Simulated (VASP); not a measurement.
# CaBi3 (Pm-3m) in VASP: single point with PBEsol

Aim: the single point of CaBi3 with PBEsol.

Program: VASP 6.6.1. These are calculated values, not measurements. Logs are shortened: lines on timing, memory, paths and dates and some standing lists are left out, and cuts for length are marked.

### 1 The cell of the first run

It takes space group Pm-3m (No. 221, cubic). Conventional cell: a = 4.972 Å, b = 4.972 Å, c = 4.972 Å, α = 90.00°, β = 90.00°, γ = 90.00°. Within 4.6 Å of Ca (site symmetry m-3m) lie 12 Bi at 3.52 Å. Bi (site symmetry 4/mmm) has 4 Ca at 3.52 Å and 8 Bi at 3.52 Å within 4.6 Å.

### 2 Single point, PBEsol

Input file INCAR:

```
SYSTEM = CaBi3
  ALGO = Normal
  EDIFF = 1E-6
  ENCUT = 500
  GGA = PS
  GGA_COMPAT = .False.
  ISIF = 2
  ISMEAR = 1
  LASPH = .True.
  LCHARG = .False.
  LREAL = .False.
  LWAVE = .False.
  NBANDS = 36
  NELM = 120
  PREC = Accurate
  SIGMA = 0.02
```

Input file KPOINTS:

```
k-points
0
Gamma
  3 3 3
  0 0 0
```

Input file POSCAR:

```
CaBi3
1.0
    4.9720590600      0.0000000000      0.0000000000
    0.0000000000      4.9720590600      0.0000000000
    0.0000000000      0.0000000000      4.9720590600
Ca Bi
1 3
Direct
    0.5000000000      0.5000000000      0.5000000000
    0.5000000000      0.0000000000      0.0000000000
    0.0000000000      0.5000000000      0.0000000000
    0.0000000000      0.0000000000      0.5000000000
```

Potentials or basis: VASP PAW PBE potentials, release 64 (Ca_sv, Bi_d).

Run with:

```bash
> cat potpaw_PBE.64/Ca_sv/POTCAR potpaw_PBE.64/Bi_d/POTCAR > POTCAR
> mpirun -np 1 vasp_std > vasp.out
```

OUTCAR:

```text
SYSTEM = CaBi3
   EDIFF = 1E-6
   ENCUT = 500
   GGA = PS
   ISIF = 2
   ISMEAR = 1
   LASPH = .True.
   LREAL = .False.
   NELM = 120
   PREC = Accurate

 ion  position               nearest neighbor table
   1  0.500  0.500  0.500-   2 3.52   3 3.52   4 3.52   2 3.52   3 3.52   2 3.52   4 3.52   2 3.52
                             3 3.52   4 3.52   3 3.52   4 3.52
   2  0.500  0.000  0.000-   1 3.52   3 3.52   4 3.52   1 3.52   4 3.52   1 3.52   3 3.52   1 3.52
                             3 3.52   4 3.52   4 3.52   3 3.52
   3  0.000  0.500  0.000-   1 3.52   2 3.52   4 3.52   1 3.52   4 3.52   2 3.52   4 3.52   4 3.52
                             1 3.52   2 3.52   1 3.52   2 3.52
   4  0.000  0.000  0.500-   1 3.52   2 3.52   3 3.52   2 3.52   3 3.52   1 3.52   3 3.52   3 3.52
                             1 3.52   2 3.52   2 3.52   1 3.52

  LATTYP: Found a simple cubic cell.
 ALAT       =     4.9720590600

  Lattice vectors:

 A1 = (   4.9720590600,   0.0000000000,   0.0000000000)
 A2 = (   0.0000000000,   4.9720590600,   0.0000000000)
 A3 = (   0.0000000000,   0.0000000000,   4.9720590600)

Analysis of symmetry for initial positions (statically):
=====================================================================
 Subroutine PRICEL returns:
 Original cell was already a primitive cell.

 Routine SETGRP: Setting up the symmetry group for a
 simple cubic supercell.

 Subroutine GETGRP returns: Found 48 space group operations
 (whereof 48 operations were pure point group operations)
 out of a pool of 48 trial point group operations.

The static configuration has the point symmetry O_h .

Analysis of symmetry for dynamics (positions and initial velocities):
=====================================================================
 Subroutine PRICEL returns:
 Original cell was already a primitive cell.

 Routine SETGRP: Setting up the symmetry group for a
 simple cubic supercell.

 Subroutine GETGRP returns: Found 48 space group operations
 (whereof 48 operations were pure point group operations)
 out of a pool of 48 trial point group operations.

The dynamic configuration has the point symmetry O_h .

 Subroutine INISYM returns: Found 48 space group operations
 (whereof 48 operations are pure point group operations),
 and found     1 'primitive' translations

----------------------------------------------------------------------------------------

                                     Primitive cell

  volume of cell :     122.9161

  direct lattice vectors                    reciprocal lattice vectors
     4.972059060  0.000000000  0.000000000     0.201123918  0.000000000  0.000000000
     0.000000000  4.972059060  0.000000000     0.000000000  0.201123918  0.000000000
     0.000000000  0.000000000  4.972059060     0.000000000  0.000000000  0.201123918

  length of vectors
     4.972059060  4.972059060  4.972059060     0.201123918  0.201123918  0.201123918

  position of ions in fractional coordinates (direct lattice)
     0.500000000  0.500000000  0.500000000
     0.500000000  0.000000000  0.000000000
     0.000000000  0.500000000  0.000000000
     0.000000000  0.000000000  0.500000000

  ion indices of the primitive-cell ions
   primitive index   ion index
                 1           1
                 2           2
                 3           3
                 4           4

----------------------------------------------------------------------------------------

 KPOINTS: k-points

Automatic generation of k-mesh.
 Grid dimensions read from file:
 generate k-points for:    3    3    3

 Generating k-lattice:

  Cartesian coordinates                     Fractional coordinates (reciprocal lattice)
     0.067041306  0.000000000  0.000000000     0.333333333  0.000000000  0.000000000
     0.000000000  0.067041306  0.000000000     0.000000000  0.333333333  0.000000000
     0.000000000  0.000000000  0.067041306     0.000000000  0.000000000  0.333333333

  Length of vectors
     0.067041306  0.067041306  0.067041306

  Shift w.r.t. Gamma in fractional coordinates (k-lattice)
     0.000000000  0.000000000  0.000000000

 Subroutine IBZKPT returns following result:
 ===========================================

 Found      4 irreducible k-points:

 Following reciprocal coordinates:
            Coordinates               Weight
  0.000000  0.000000  0.000000      1.000000
  0.333333  0.000000  0.000000      6.000000
  0.333333  0.333333  0.000000     12.000000
  0.333333  0.333333  0.333333      8.000000
   k-points           NKPTS =      4   k-points in BZ     NKDIM =      4   number of bands    NBANDS=     36
   number of dos      NEDOS =    301   number of ions     NIONS =      4
   total plane-waves  NPLWV =  46656
   dimension x,y,z NGX =    36 NGY =   36 NGZ =   36
   dimension x,y,z NGXF=    72 NGYF=   72 NGZF=   72
   ions per type =               1   3
   NGX,Y,Z   is equivalent  to a cutoff of  12.04, 12.04, 12.04 a.u.
   NGXF,Y,Z  is equivalent  to a cutoff of  24.07, 24.07, 24.07 a.u.
 SYSTEM =  CaBi3
   PREC   = accura    normal or accurate (medium, high low for compatibility)
   ISTART =      0    job   : 0-new  1-cont  2-samecut
   ICHARG =      2    charge: 1-file 2-atom 10-const
   ISPIN  =      1    spin polarized calculation?
   LNONCOLLINEAR =      F non collinear calculations
   LSORBIT =      F    spin-orbit coupling
   LASPH  =      T    aspherical Exc in radial PAW
   ENCUT  =  500.0 eV  36.75 Ry    6.06 a.u.   9.07  9.07  9.07*2*pi/ulx,y,z
   NELM   =    120;   NELMIN=  2; NELMDL= -5     # of ELM steps
   EDIFF  = 0.1E-05   stopping-criterion for ELM
   LREAL  =      F    real-space projection
   EDIFFG = 0.1E-04   stopping-criterion for IOM
   NSW    =      0    number of steps for IOM
   IBRION =     -1    ionic relax: 0-MD 1-quasi-New 2-CG
   NFREE  =      0    steps in history (QN), initial steepest desc. (CG)
   ISIF   =      2    stress and relaxation
   ISYM   =      2    0-nonsym 1-usesym 2-fastsym
   POTIM  = 0.5000    time-step for ionic-motion
   TEBEG  =    0.0;   TEEND  =   0.0 temperature during run
   PSTRESS=    0.0 pullay stress
   NELECT =      55.0000    total number of electrons
   NUPDOWN=      -1.0000    fix difference up-down
   EMIN   =  10.00;   EMAX   =-10.00  energy-range for DOS
   EFERMI =   0.00;   METHOD = LEGACY
   ISMEAR =     1;   SIGMA  =   0.02  broadening in eV -4-tet -1-fermi 0-gaus
   EFERMI_NEDOS =   21; number of points for ismear=-14 and -15
   IALGO  =     38    algorithm
   IMIX   =      4    mixing-type and parameters
     AMIX     =   0.40;   BMIX     =  1.00
     AMIX_MAG =   1.60;   BMIX_MAG =  1.00
  volume/ion in A,a.u.               =      30.73       207.37
  Fermi-wavevector in a.u.,A,eV,Ry     =   1.252159  2.366237 21.332601  1.567902
  Thomas-Fermi vector in A             =   2.386072
   LORBIT       =      0    0 simple, 1 ext, 2 COOP (PROOUT), +10 PAW based schemes
   GGA     = PS    functional components
   LHFCALC =     F    Hartree Fock is set to
   AEXX    =    0.0000 exact exchange contribution
   IVDW    =     0    specifies the selected vdW correction
   LEPSILON=     F    determine dielectric tensor
   LRPA    =     F    only Hartree local field effects (RPA)
 non-spin polarized calculation
 Methfessel and Paxton  Order N= 1 SIGMA  =   0.02
  energy-cutoff  :      500.00
  volume of cell :      122.92
 maximum number of plane-waves:      3129
   NGX = 19   NGY = 19   NGZ = 19

 number of electron      54.9999982 magnetization

 Free energy of the ion-electron system (eV)
  ---------------------------------------------------
  ext. energy  EPLUGINS =         0.00000000
  ---------------------------------------------------
  free energy    TOTEN  =       -16.69535705 eV

  energy without entropy =      -16.69509439  energy(sigma->0) =      -16.69526950

 E-fermi :   6.9100     XC(G=0): -10.0704

 val. band max:        6.8981750553   @ k =   0.3333   0.0000   0.0000
 cond. band min:       7.1160598396   @ k =   0.3333   0.3333   0.0000
 fundamental gap:      0.2178847843
 Fermi energy:         6.9100270720

 k-point     1 :       0.0000    0.0000    0.0000
  band No.  band energies     occupation
      1     -34.7252      2.00000
      2     -16.1023      2.00000
      3     -16.1023      2.00000
      4     -16.1023      2.00000
      5     -16.1013      2.00000
      6     -15.9739      2.00000
[... 28 lines left out ...]
     35       9.4105      0.00000
     36       9.4105      0.00000

 k-point     2 :       0.3333    0.0000    0.0000
  band No.  band energies     occupation
      1     -34.7250      2.00000
      2     -16.0985      2.00000
      3     -16.0890      2.00000
      4     -16.0554      2.00000
      5     -16.0554      2.00000
      6     -16.0028      2.00000
[... 28 lines left out ...]
     35      10.7811      0.00000
     36      10.7812      0.00000

 k-point     3 :       0.3333    0.3333    0.0000
  band No.  band energies     occupation
      1     -34.7249      2.00000
      2     -16.0701      2.00000
      3     -16.0620      2.00000
      4     -16.0396      2.00000
      5     -16.0378      2.00000
      6     -16.0254      2.00000
[... 28 lines left out ...]
     35      10.8950      0.00000
     36      11.0150      0.00000

 k-point     4 :       0.3333    0.3333    0.3333
  band No.  band energies     occupation
      1     -34.7248      2.00000
      2     -16.0708      2.00000
      3     -16.0429      2.00000
      4     -16.0429      2.00000
      5     -16.0379      2.00000
      6     -16.0140      2.00000
[... 28 lines left out ...]
     35      10.1273      0.00000
     36      11.5398      0.00000

------------------------ aborting loop because EDIFF is reached ----------------------------------------

  FORCE on cell =-STRESS in cart. coord.  units (eV):
  Direction    XX          YY          ZZ          XY          YZ          ZX
  --------------------------------------------------------------------------------------
  -------------------------------------------------------------------------------------
  Total       -0.9099199     -0.9099199     -0.9099199      0.0000000      0.0000000     -0.0000000
  in kB      -11.8605517    -11.8605517    -11.8605517      0.0000000      0.0000000     -0.0000000
  external PRESSURE =     -11.8605517 kB  Pullay stress =       0.0000000 kB

 VOLUME and BASIS-vectors are now :
 -----------------------------------------------------------------------------
  energy-cutoff  :      500.00
  volume of cell :      122.92
      direct lattice vectors                 reciprocal lattice vectors
     4.972059060  0.000000000  0.000000000     0.201123918  0.000000000  0.000000000
     0.000000000  4.972059060  0.000000000     0.000000000  0.201123918  0.000000000
     0.000000000  0.000000000  4.972059060     0.000000000  0.000000000  0.201123918

 POSITION                                       TOTAL-FORCE (eV/Angst)
 -----------------------------------------------------------------------------------
      2.48603      2.48603      2.48603         0.000000      0.000000      0.000000
      2.48603      0.00000      0.00000         0.000000      0.000000      0.000000
      0.00000      2.48603      0.00000         0.000000      0.000000      0.000000
      0.00000      0.00000      2.48603         0.000000      0.000000      0.000000
 -----------------------------------------------------------------------------------
    total drift:                                0.000000      0.000000     -0.000000

  FREE ENERGIE OF THE ION-ELECTRON SYSTEM (eV)
  ---------------------------------------------------
  free  energy   TOTEN  =       -16.6953570509 eV

  energy  without entropy=      -16.6950943857  energy(sigma->0) =      -16.69526950
```

It took 9.7 s on 1 thread of Intel Xeon 6975P-C (Granite Rapids), shared host; peak memory 0.2 GiB.

Results:

```yaml
Free_energy: -16.6954 eV
Pressure: -1.2 GPa
```

Caveat: the k points lie up to 0.42 Å⁻¹ apart; the PAW data sets were made with another functional, which shifts forces and pressure a little; spin-orbit coupling is left out, which moves the levels of the heavy elements.
